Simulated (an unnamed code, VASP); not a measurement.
**Cross-check of BAs between VASP and the unnamed code**

Wanted: the spread between two codes on one cell, functional and k mesh. The cell is taken from a series of runs on this material, whose earlier steps may have relaxed, scaled, displaced or heated it; both programs get it as it stands.

Method: plane waves, with VASP 6.6.1 beside it; LDA, in the unnamed code.

## Step 1: Set-up

The structure is trigonal, space group R3m (No. 160). Conventional cell: a = 3.395 Å, b = 3.395 Å, c = 8.233 Å, α = 90.00°, β = 90.00°, γ = 120.00°. Nearest to B lie 4 As at 2.06 to 2.08 Å. Nearest to As lie 4 B at 2.06 to 2.08 Å. Farther neighbours are not listed.

Coordinates:

```cif
data_structure
_symmetry_space_group_name_H-M 'P 1'
_symmetry_Int_Tables_number 1
_cell_length_a 3.3723
_cell_length_b 3.3723
_cell_length_c 3.3723
_cell_angle_alpha 60.442
_cell_angle_beta 60.442
_cell_angle_gamma 60.442
_cell_volume 27.39
loop_
_atom_site_label
_atom_site_type_symbol
_atom_site_fract_x
_atom_site_fract_y
_atom_site_fract_z
_atom_site_occupancy
B1 B 0.00028 0.00028 0.00028 1
As2 As 0.74972 0.74972 0.74972 1
```

## Step 2: unnamed code: single point, LDA, pair 1

The unnamed code runs on its default PAW (the set named soft_2) files.

A single point takes one fixed geometry, so differences don't come from the geometry; what else differs is listed under the comparison.

Input file input.yaml:

```yaml
crystal:
  lattice:
    - [-1.6973691697, -0.979976547, 2.7442122288]
    - [1.6973691697, -0.979976547, 2.7442122288]
    - [0.0, 1.959953094, 2.7442122288]
  atoms:
    - { symbol: B, position: [0.0002828459, 0.0002828459, 0.0002828459] }
    - { symbol: As, position: [0.7497171541, 0.7497171541, 0.7497171541] }
kpoints:
  mp_grid: { grid: [8, 8, 8] }
hamiltonian:
  xc: lda
scf:
  occupations: { method: fermi_dirac, width: 0.02 }
  n_extra_bands: 4
output:
  eigenvalues: true
  forces: true
  stress: true
```

The run is started by

```sh
$ dft run input.yaml --threads 8 --pin off --max-ram 18432MiB --backend cpu --events-out ev --progress --plain --runs-dir out
```

Numbers of over 12 decimals in the logs are rounded to 6 here.

Log:

```text
scf.n_extra_bands = 4 over 9 filled bands (N_el = 18.0): the run solves 13 bands
Engine: dft, aarch64-unknown-linux-gnu
Pseudopotentials: kind: paw
Pseudopotential: B, paw, valence charge 3, recommended cutoff 420 eV (normal), B.paw
Pseudopotential: As, paw, valence charge 15, recommended cutoff 420 eV (normal), As.paw
Functional definition: SPW92
  exchange = slater_x
  correlation = pw_c
Crystal: 2 atoms, lattice volume = 27.388 Å³
Basis set: ecut = 420 eV, 531 PW (Γ)
Bands: 13, of which v1, the nominal top of the filled ones, is band 9 counted from 1 (8 counted from 0)
Symmetry: 6 space group operations
Space group: R3m (ITA 160), of the structure as read, at distance tolerance 3.0e-5 Å
k-points: 65 of 512 (time reversal used)
Non-local potential: B, projectors of the file, l = 0: 2, l = 1: 2, l = 2: 1
Non-local potential: As, projectors of the file, l = 0: 2, l = 1: 2, l = 2: 3, l = 3: 1
PAW form: soft (Blöchl's): semilocal exchange-correlation on the pseudo side does not see the compensation charge
PAW frozen core: B, regenerated for the run's functional, and the local potential with it (the file was generated under x = pbe(κ = 0.804, μ = 0.219515), c = pbe(β = 0.066725))
PAW frozen core: As, regenerated for the run's functional, and the local potential with it (the file was generated under x = pbe(κ = 0.804, μ = 0.219515), c = pbe(β = 0.066725))
PAW one-centre angular grid: B, 110 points (default); XC on 64 Gauss nodes
PAW one-centre angular grid: As, 590 points (default); XC on 64 Gauss nodes
Initial density: superposition of atomic densities (neutral atoms: chi_scale 0, normalization atom), corrected by the library's trained network
Initial wavefunctions: pseudopotential atomic-orbital guess
Functional: x = slater, c = lda
SCF iter   1: F=—  HF=-4923.516372 eV  |F-HF|=—  |Δ(HF+E_count)|=         —  Δρ=7.12e-3  dr2=1.40e-2  ethr=1.77e-3  ⟨swp⟩=6.0  Hψ=4666  notcnv=0
preconditioner: auto → none  [insulator: Δε(μ)=1.092 eV  Ē_g=12.311 eV  σ=0.020 eV  W_gap=1.00  n_scr=8 (ndim 8)  ℏωp=20.1 eV  f_vac=0.001  D(μ)=0.00/eV (n_scr^D=0)  ε∞_Penn≈3.7]
SCF iter   2: F=—  HF=-4923.512060 eV  |F-HF|=—  |Δ(HF+E_count)|=   4.31e-3  Δρ=2.14e-3  dr2=7.45e-4  ethr=7.78e-5  ⟨swp⟩=2.0  Hψ=1650  notcnv=0
SCF iter   3: F=—  HF=-4923.511740 eV  |F-HF|=—  |Δ(HF+E_count)|=   3.20e-4  Δρ=1.04e-3  dr2=1.24e-4  ethr=4.14e-6  ⟨swp⟩=2.0  Hψ=1689  notcnv=0
SCF iter   4: F=—  HF=-4923.511718 eV  |F-HF|=—  |Δ(HF+E_count)|=   2.24e-5  Δρ=3.62e-4  dr2=1.39e-5  ethr=6.88e-7  ⟨swp⟩=1.0  Hψ=845  notcnv=0
SCF iter   5: F=—  HF=-4923.511715 eV  |F-HF|=—  |Δ(HF+E_count)|=   3.31e-6  Δρ=5.84e-5  dr2=3.91e-7  ethr=7.71e-8  ⟨swp⟩=2.1  Hψ=1386  notcnv=0
SCF iter   6: F=-4923.511715 eV  HF=-4923.511715 eV  |F-HF|=1.61e-10  |Δ(HF+E_count)|=   8.43e-9  Δρ=4.38e-6  dr2=1.86e-9  ethr=5.56e-10  ⟨swp⟩=4.2  Hψ=2697  notcnv=0
SCF 1 converged in 6 iterations: F = -4923.511715 eV  dr2 = 1.86e-9
  greatest PAW one-centre occupation: 0.999 electrons in one spin orbital (limit 2), on the As atom at site 1 (counted from 0), in its partial waves of l = 2
SCF converged after 6 iterations
Free energy (F): -4923.511715 eV
Harris-Foulkes:  -4923.511715 eV  (|F-HF|=1.61e-10)
Internal energy: -4923.511715 eV  (E = F + TS)
E sigma→0 (E₀):  -4923.511715 eV
Fermi energy:    11.341899 eV
--- Per-component energies (eV) ---
  E_band       = -217.411253
  E_kinetic    = 152.403883
  E_local      = -1707.448706  (includes V_loc(G=0)·N_el)
  E_nonlocal   = -652.009427
  E_hartree    = 943.120238
  E_xc         = -110.983470
  E_vxc        = -117.794631  (∫ρ·V_xc dr)
  E_paw        = -1827.810207  (= ΣΔE_a)
  E_vpaw       = 221.196843  (= ΣTr[D̂ρ^β])
  E_aug_tail   = 0.000008  (compensation charges beyond the density's cutoff)
  E_ewald      = -1722.905097
  E_core_change = 2.121064  (= ΣΔE_core)
  E_smearing   = -0.000000  (= −TS)
  E_closure    = -0.000000  (closes the sum)
  Σ components = -4923.511715   (vs F -4923.511715, Δ=0.00e0)
--- Forces (eV/Å), atoms counted from 1 ---
  atom   1  B      0.00000000     0.00000000     0.00010058
  atom   2  As    -0.00000000     0.00000000    -0.00010077
  max |Σ_I F_I| component: 1.86e-7 eV/Å
--- Stress (GPa, compression-positive) ---
       -5.533728       0.000000      -0.000000
        0.000000      -5.533728       0.000000
       -0.000000       0.000000      -2.614764
  P = ⅓ Tr σ = -4.5607 GPa (-45.607 kbar)
--- Band table (eV; the first three rows and the last of 65) ---
  k-point 0: bands = [... 5 lower, -4.5844, 10.7386, 10.7386, 10.8108, 13.9580, 13.9580, 14.0967, 15.3638]
  k-point 1: bands = [... 5 lower, -4.3320, 8.7821, 10.3114, 10.3702, 14.1085, 14.5281, 14.6622, 16.6178]
  k-point 2: bands = [... 5 lower, -3.5982, 5.8341, 9.6192, 9.6643, 13.8053, 15.3339, 15.4379, 18.5282]
  k-point 64: bands = [... 5 lower, -1.6840, 2.0635, 8.8910, 8.8910, 13.2758, 15.4653, 15.4653, 19.4151]
```

Wall time 0.42 s (8 threads of Arm Neoverse V2, shared host); peak memory 0.32 GiB.

The run ends at a pressure of -4.56 GPa, with forces up to 1.0e-4 eV/Å.

## Step 3: VASP: single point, LDA, pair 1

The same cell, functional (in two slightly different forms), mesh and smearing now go to VASP, with its own data sets.

Lines of VASP's logs that name or quote its potential files are left out.

Input file INCAR:

```
SYSTEM = BAs
PREC = Accurate
ENCUT = 500
EDIFF = 1E-06
NELM = 120
ISMEAR = -1
SIGMA = 0.02
LREAL = .FALSE.
ALGO = Normal
GGA = PW92
NBANDS = 10
LORBIT = 11
LWAVE = .FALSE.
LCHARG = .FALSE.
ISIF = 2
LASPH = .TRUE.
GGA_COMPAT = .FALSE.
EFERMI = MIDGAP
```

Input file POSCAR:

```
BAs
1.0
   -1.6973691697     -0.9799765470      2.7442122288
    1.6973691697     -0.9799765470      2.7442122288
    0.0000000000      1.9599530940      2.7442122288
B As
1 1
Direct
    0.0002828459      0.0002828459      0.0002828459
    0.7497171541      0.7497171541      0.7497171541
```

Input file KPOINTS:

```
Automatic mesh
0
Gamma
8 8 8
0 0 0
```

The projector-augmented-wave data sets are B and As (LDA family, release 64).

The run is started by

```sh
$ mpirun -np 1 vasp_std
```

Log:

```text
[banner, memory and clock lines left out]
running    1 mpi-ranks, on    1 nodes
 distrk:  each k-point on    1 cores,    1 groups
 distr:  one band on    1 cores,    1 groups

 POSCAR found type information on POSCAR B As
 POSCAR found :  2 types and       2 ions
|                                                                             |
|               ----> ADVICE to this user running VASP <----                  |
|                                                                             |
|     You enforced a specific xc type in the INCAR file but a different       |
|     [... a line on the potential file left out ...]
|     I HOPE YOU KNOW WHAT YOU ARE DOING!                                     |
|                                                                             |

 LDA part: xc-table for (Slater(with rela. corr.)+PW92), standard interpolation
 POSCAR, INCAR and KPOINTS ok, starting setup
 FFT: planning ... GRIDC
 FFT: planning ... GRID_SOFT
 FFT: planning ... GRID
 WAVECAR not read
 entering main loop
       N       E                     dE             d eps       ncg     rms          rms(c)
DAV:   1     0.108417194206E+02    0.10842E+02   -0.37643E+03  1300   0.684E+02
DAV:   2    -0.129615214223E+02   -0.23803E+02   -0.22776E+02  1800   0.107E+02
DAV:   3    -0.136264257669E+02   -0.66490E+00   -0.66370E+00  1548   0.175E+01
DAV:   4    -0.136284165499E+02   -0.19908E-02   -0.19906E-02  1572   0.106E+00
DAV:   5    -0.136284201352E+02   -0.35853E-05   -0.35852E-05  1540   0.457E-02    0.497E+00
DAV:   6    -0.130065124697E+02    0.62191E+00   -0.17272E+00  1410   0.567E+00    0.235E+00
DAV:   7    -0.129278835404E+02    0.78629E-01   -0.19001E-01  1600   0.235E+00    0.883E-01
DAV:   8    -0.129147568998E+02    0.13127E-01   -0.24368E-02  1444   0.865E-01    0.101E-01
DAV:   9    -0.129147805728E+02   -0.23673E-04   -0.73052E-04  1490   0.179E-01    0.564E-02
DAV:  10    -0.129147879904E+02   -0.74177E-05   -0.86423E-05  1432   0.562E-02    0.135E-02
DAV:  11    -0.129147893532E+02   -0.13628E-05   -0.15135E-06  1534   0.926E-03    0.121E-02
DAV:  12    -0.129147891988E+02    0.15436E-06   -0.77069E-07   828   0.394E-03
   1 F= -.12914789E+02 E0= -.12914789E+02  d E =-.210842E-13
```

From OUTCAR (step 3):

```text
ion  position               nearest neighbor table
   1  0.000  0.000  0.000-   2 2.06   2 2.08   2 2.08   2 2.08
   2  0.750  0.750  0.750-   1 2.06   1 2.08   1 2.08   1 2.08

  LATTYP: Found a trigonal (rhomboedric) cell.
 ALAT       =     3.3722569427
 COS(alpha) =     0.4933112055

 Subroutine GETGRP returns: Found  6 space group operations
 (whereof  6 operations were pure point group operations)

The static configuration has the point symmetry C_3v.

 Found     65 irreducible k-points:

   k-points           NKPTS =     65   k-points in BZ     NKDIM =     65   number of bands    NBANDS=     10

   dimension x,y,z NGX =    28 NGY =   28 NGZ =   28
   dimension x,y,z NGXF=    56 NGYF=   56 NGZF=   56

   ENCUT  =  500.0 eV  36.75 Ry    6.06 a.u.   6.15  6.15  6.15*2*pi/ulx,y,z

   NELECT =       8.0000    total number of electrons

 k-points in reciprocal lattice and weights: Automatic mesh
   0.00000000  0.00000000  0.00000000       0.002
   0.12500000  0.00000000 -0.00000000       0.012
   0.25000000  0.00000000 -0.00000000       0.012
   0.37500000 -0.00000000 -0.00000000       0.012
   0.50000000  0.00000000 -0.00000000       0.006
   0.12500000  0.12500000 -0.00000000       0.012
   0.25000000  0.12500000 -0.00000000       0.023
   0.37500000  0.12500000 -0.00000000       0.023
   0.50000000  0.12500000 -0.00000000       0.023
[...]
-0.37500000  0.50000000  0.37500000       0.012
   0.50000000  0.50000000  0.50000000       0.002

 average (electrostatic) potential at core
       1 -32.0135       2 -52.0541

 E-fermi :   6.6983

 k-point     1 :       0.0000    0.0000    0.0000
  band No.  band energies     occupation
      1      -9.2274      2.00000
      2       6.0794      2.00000
      3       6.0794      2.00000
      4       6.1517      2.00000
      5       9.2968      0.00000
      6       9.2968      0.00000
      7       9.4364      0.00000
      8      10.7490      0.00000
      9      15.4411      0.00000
    ...

 k-point     2 :       0.1250    0.0000   -0.0000
  band No.  band energies     occupation
      1      -8.9749      2.00000
      2       4.1254      2.00000
      3       5.6517      2.00000
      4       5.7105      2.00000
      5       9.4597      0.00000
      6       9.8665      0.00000
      7      10.0009      0.00000
      8      11.9807      0.00000
      9      16.3701      0.00000
    ...

 k-point     3 :       0.2500    0.0000   -0.0000
  band No.  band energies     occupation
      1      -8.2404      2.00000
      2       1.1752      2.00000
      3       4.9588      2.00000
      4       5.0039      2.00000
      5       9.1626      0.00000
      6      10.6695      0.00000
      7      10.7736      0.00000
      8      13.8690      0.00000
      9      17.1759      0.00000
    ...

  Total       -0.8283595     -0.8283595     -0.3257822      0.0000000      0.0000000      0.0000000
  in kB      -48.4583363    -48.4583363    -19.0579865      0.0000000      0.0000000      0.0000000
  external PRESSURE =     -38.6582197 kB  Pullay stress =       0.0000000 kB

  energy-cutoff  :      500.00
  volume of cell :       27.39
      direct lattice vectors                 reciprocal lattice vectors
    -1.697369170 -0.979976547  2.744212229    -0.294573513 -0.170072097  0.121467768
     1.697369170 -0.979976547  2.744212229     0.294573513 -0.170072097  0.121467768
     0.000000000  1.959953094  2.744212229     0.000000000  0.340144195  0.121467768

 POSITION                                       TOTAL-FORCE (eV/Angst)
 -----------------------------------------------------------------------------------
      0.00000      0.00000      0.00233         0.000000      0.000000      0.002753
      0.00000      0.00000      6.17215         0.000000      0.000000     -0.002753
 -----------------------------------------------------------------------------------
    total drift:                                0.000000      0.000000     -0.000109

  FREE ENERGIE OF THE ION-ELECTRON SYSTEM (eV)
  ---------------------------------------------------
  free  energy   TOTEN  =       -12.9147891988 eV

  energy  without entropy=      -12.9147891988  energy(sigma->0) =      -12.91478920

 total charge
# of ion       s       p       d       tot
------------------------------------------
    1        0.650   1.176   0.000   1.825
    2        1.179   1.671   0.085   2.935
--------------------------------------------------
tot          1.829   2.846   0.085   4.761

[... 3 further parts left out ...]
```

The run ends at a pressure of -3.87 GPa, with forces up to 0.0028 eV/Å.

## Step 4: Differences

Known differences besides the potentials themselves: the data sets hold 18 valence electrons in the unnamed code (on its default PAW (the set named soft_2) files) and 8 in VASP; the cutoff is 420 eV in the unnamed code and 500 eV in VASP; VASP's log shows a relativistic correction to its local exchange, the unnamed code's none. Total energies have different zeros and are not compared.

The two programs side by side:

| quantity | unnamed code | VASP | difference |
| --- | --- | --- | --- |
| pressure (GPa) | -4.56 | -3.87 | -0.69 |
| gap on the k mesh (eV) | 1.097 | 1.093 | +0.004 |

The largest component of a force difference here is 3 meV/Å. A gap on the mesh is an upper bound, since the band edges may lie between its points.

## Step 5: VASP: single point, LDA, pair 2

With cell and atoms fixed, the geometry can't cause a difference; cores, projectors, grids and the points listed under the comparison can. The cell compared in this pair holds 27.50 Å³, against 27.39 Å³ for the pair before.

INCAR is that of step 3.

Input file POSCAR:

```
BAs
1.0
   -1.6973691697     -0.9799765470      2.7552938619
    1.6973691697     -0.9799765470      2.7552938619
    0.0000000000      1.9599530940      2.7552938619
B As
1 1
Direct
    0.0001635665      0.0001635665      0.0001635665
    0.7498364335      0.7498364335      0.7498364335
```

KPOINTS is that of step 3.

The run is started by

```sh
$ mpirun -np 1 vasp_std
```

Log:

```text
[banner, memory and clock lines left out]
running    1 mpi-ranks, on    1 nodes
[...]
[... a notice as in an earlier step ...]

 LDA part: xc-table for (Slater(with rela. corr.)+PW92), standard interpolation
 POSCAR, INCAR and KPOINTS ok, starting setup
[...]
entering main loop
       N       E                     dE             d eps       ncg     rms          rms(c)
DAV:   1     0.999740567708E+01    0.99974E+01   -0.36536E+03  1300   0.678E+02
DAV:   2    -0.130050080141E+02   -0.23002E+02   -0.21849E+02  1896   0.102E+02
DAV:   3    -0.136164767498E+02   -0.61147E+00   -0.61052E+00  1556   0.169E+01
DAV:   4    -0.136181981204E+02   -0.17214E-02   -0.17213E-02  1582   0.101E+00
[...]
DAV:  10    -0.129130353379E+02   -0.76154E-05   -0.85743E-05  1408   0.560E-02    0.134E-02
DAV:  11    -0.129130367142E+02   -0.13763E-05   -0.14940E-06  1536   0.917E-03    0.119E-02
DAV:  12    -0.129130365595E+02    0.15466E-06   -0.77484E-07   816   0.396E-03
   1 F= -.12913037E+02 E0= -.12913037E+02  d E =-.119087E-13
```

OUTCAR, selected parts (step 5):

```text
  Total       -0.8545386     -0.8545386     -0.5555196      0.0000000      0.0000000      0.0000000
  in kB      -49.7887334    -49.7887334    -32.3667282      0.0000000      0.0000000      0.0000000
  external PRESSURE =     -43.9813983 kB  Pullay stress =       0.0000000 kB

 POSITION                                       TOTAL-FORCE (eV/Angst)
 -----------------------------------------------------------------------------------
      0.00000      0.00000      0.00135         0.000000      0.000000      0.001619
      0.00000      0.00000      6.19806         0.000000      0.000000     -0.001619
 -----------------------------------------------------------------------------------
    total drift:                                0.000000      0.000000     -0.000066

  FREE ENERGIE OF THE ION-ELECTRON SYSTEM (eV)
  ---------------------------------------------------
  free  energy   TOTEN  =       -12.9130365595 eV

  energy  without entropy=      -12.9130365595  energy(sigma->0) =      -12.91303656

[... 1 part as in an earlier step ...]

[... 2 further parts left out ...]
[key lines of the parts left out:]
E-fermi :   6.6458
```

The run ends at a pressure of -4.40 GPa, with forces up to 0.0016 eV/Å.

## Step 6: unnamed code: single point, LDA, pair 2

The same cell, functional (in two slightly different forms), mesh and smearing now go to the unnamed code, which takes its cutoff from its data sets.

The cell is taken from a series of runs on this material, whose earlier steps may have relaxed, scaled, displaced or heated it; both programs get it as it stands.

input.yaml, the sections that differ from step 2:

```yaml
crystal:
  lattice:
    - [-1.6973691697, -0.979976547, 2.7552938619]
    - [1.6973691697, -0.979976547, 2.7552938619]
    - [0.0, 1.959953094, 2.7552938619]
  atoms:
    - { symbol: B, position: [0.0001635665, 0.0001635665, 0.0001635665] }
    - { symbol: As, position: [0.7498364335, 0.7498364335, 0.7498364335] }
# kpoints, hamiltonian, scf, output: as in step 2
```

The run is started by

```sh
$ dft run input.yaml --threads 8 --pin off --max-ram 18432MiB --backend cpu --events-out ev --progress --plain --runs-dir out
```

Log:

```text
[...]
Crystal: 2 atoms, lattice volume = 27.499 Å³
Basis set: ecut = 420 eV, 537 PW (Γ)
Bands: 13, of which v1, the nominal top of the filled ones, is band 9 counted from 1 (8 counted from 0)
[... 1 set-up line as in the run before ...]
[...]
k-points: 65 of 512 (time reversal used)
[...]
--- Band table (eV; the first three rows and the last of 65) ---
  k-point 0: bands = [... 5 lower, -4.6117, 10.6849, 10.6849, 10.7274, 13.9097, 13.9097, 13.9967, 15.2380]
  k-point 1: bands = [... 5 lower, -4.3597, 8.7336, 10.2567, 10.2914, 14.0259, 14.4780, 14.5577, 16.5197]
  k-point 2: bands = [... 5 lower, -3.6270, 5.7928, 9.5621, 9.5885, 13.7061, 15.2781, 15.3407, 18.4384]
  k-point 64: bands = [... 5 lower, -1.7546, 2.0253, 8.8608, 8.8608, 13.2411, 15.4188, 15.4188, 19.3660]
[key lines of the parts left out:]
SCF converged after 6 iterations
Free energy (F): -4923.509462 eV
Fermi energy:    11.272479 eV
P = ⅓ Tr σ = -5.0792 GPa (-50.792 kbar)
```

Elapsed: 0.42 s, on 8 threads of Arm Neoverse V2, shared host; peak memory 0.32 GiB.

The run ends at a pressure of -5.08 GPa.

## Step 7: Comparison

What differs besides the data sets and the points named for the pairs above, as far as they apply: the data sets hold 18 valence electrons in the unnamed code (on its default PAW (the set named soft_2) files) and 8 in VASP. Total energies have different zeros and are not compared.

Both answers:

| quantity | unnamed code | VASP | difference |
| --- | --- | --- | --- |
| pressure (GPa) | -5.08 | -4.40 | -0.68 |
| gap on the k mesh (eV) | 1.122 | 1.118 | +0.004 |

A gap on the mesh is an upper bound, since the band edges may lie between its points.

## Step 8: What came out

```json
{
  "difference in gap on the k mesh (single point, LDA, pair 1)": "0.0037 eV",
  "difference in pressure (single point, LDA, pair 1)": "-0.69 GPa",
  "difference in gap on the k mesh (single point, LDA, pair 2)": "0.0037 eV",
  "difference in pressure (single point, LDA, pair 2)": "-0.68 GPa"
}
```

**Reading.** The difference in pressure is -0.69 GPa (single point, LDA, pair 1), within the 1 GPa picked in this series as the mark of a large difference. The data sets hold unlike numbers of valence electrons (18 in the unnamed code and 8 in VASP), so part of the differences may come from the potentials. 6 further pairs of this series are not shown here. How closely two codes agree says nothing of how well the functional describes the real material.

[Lines on the potential files, build, host, timing and source positions are cut from VASP's logs without a mark.]

[Logs are printed without paths, hosts, clocks, repeated set-up lines and the standing remarks that a program may print on its own settings, such as how far it seeks lower states.]

[Hosts, paths, dates, database ids (printed as entryN), source tags and the programs' standing remarks are cut or masked in the printed files.]

[VASP runs that did not converge can be left out without a line of their own.]
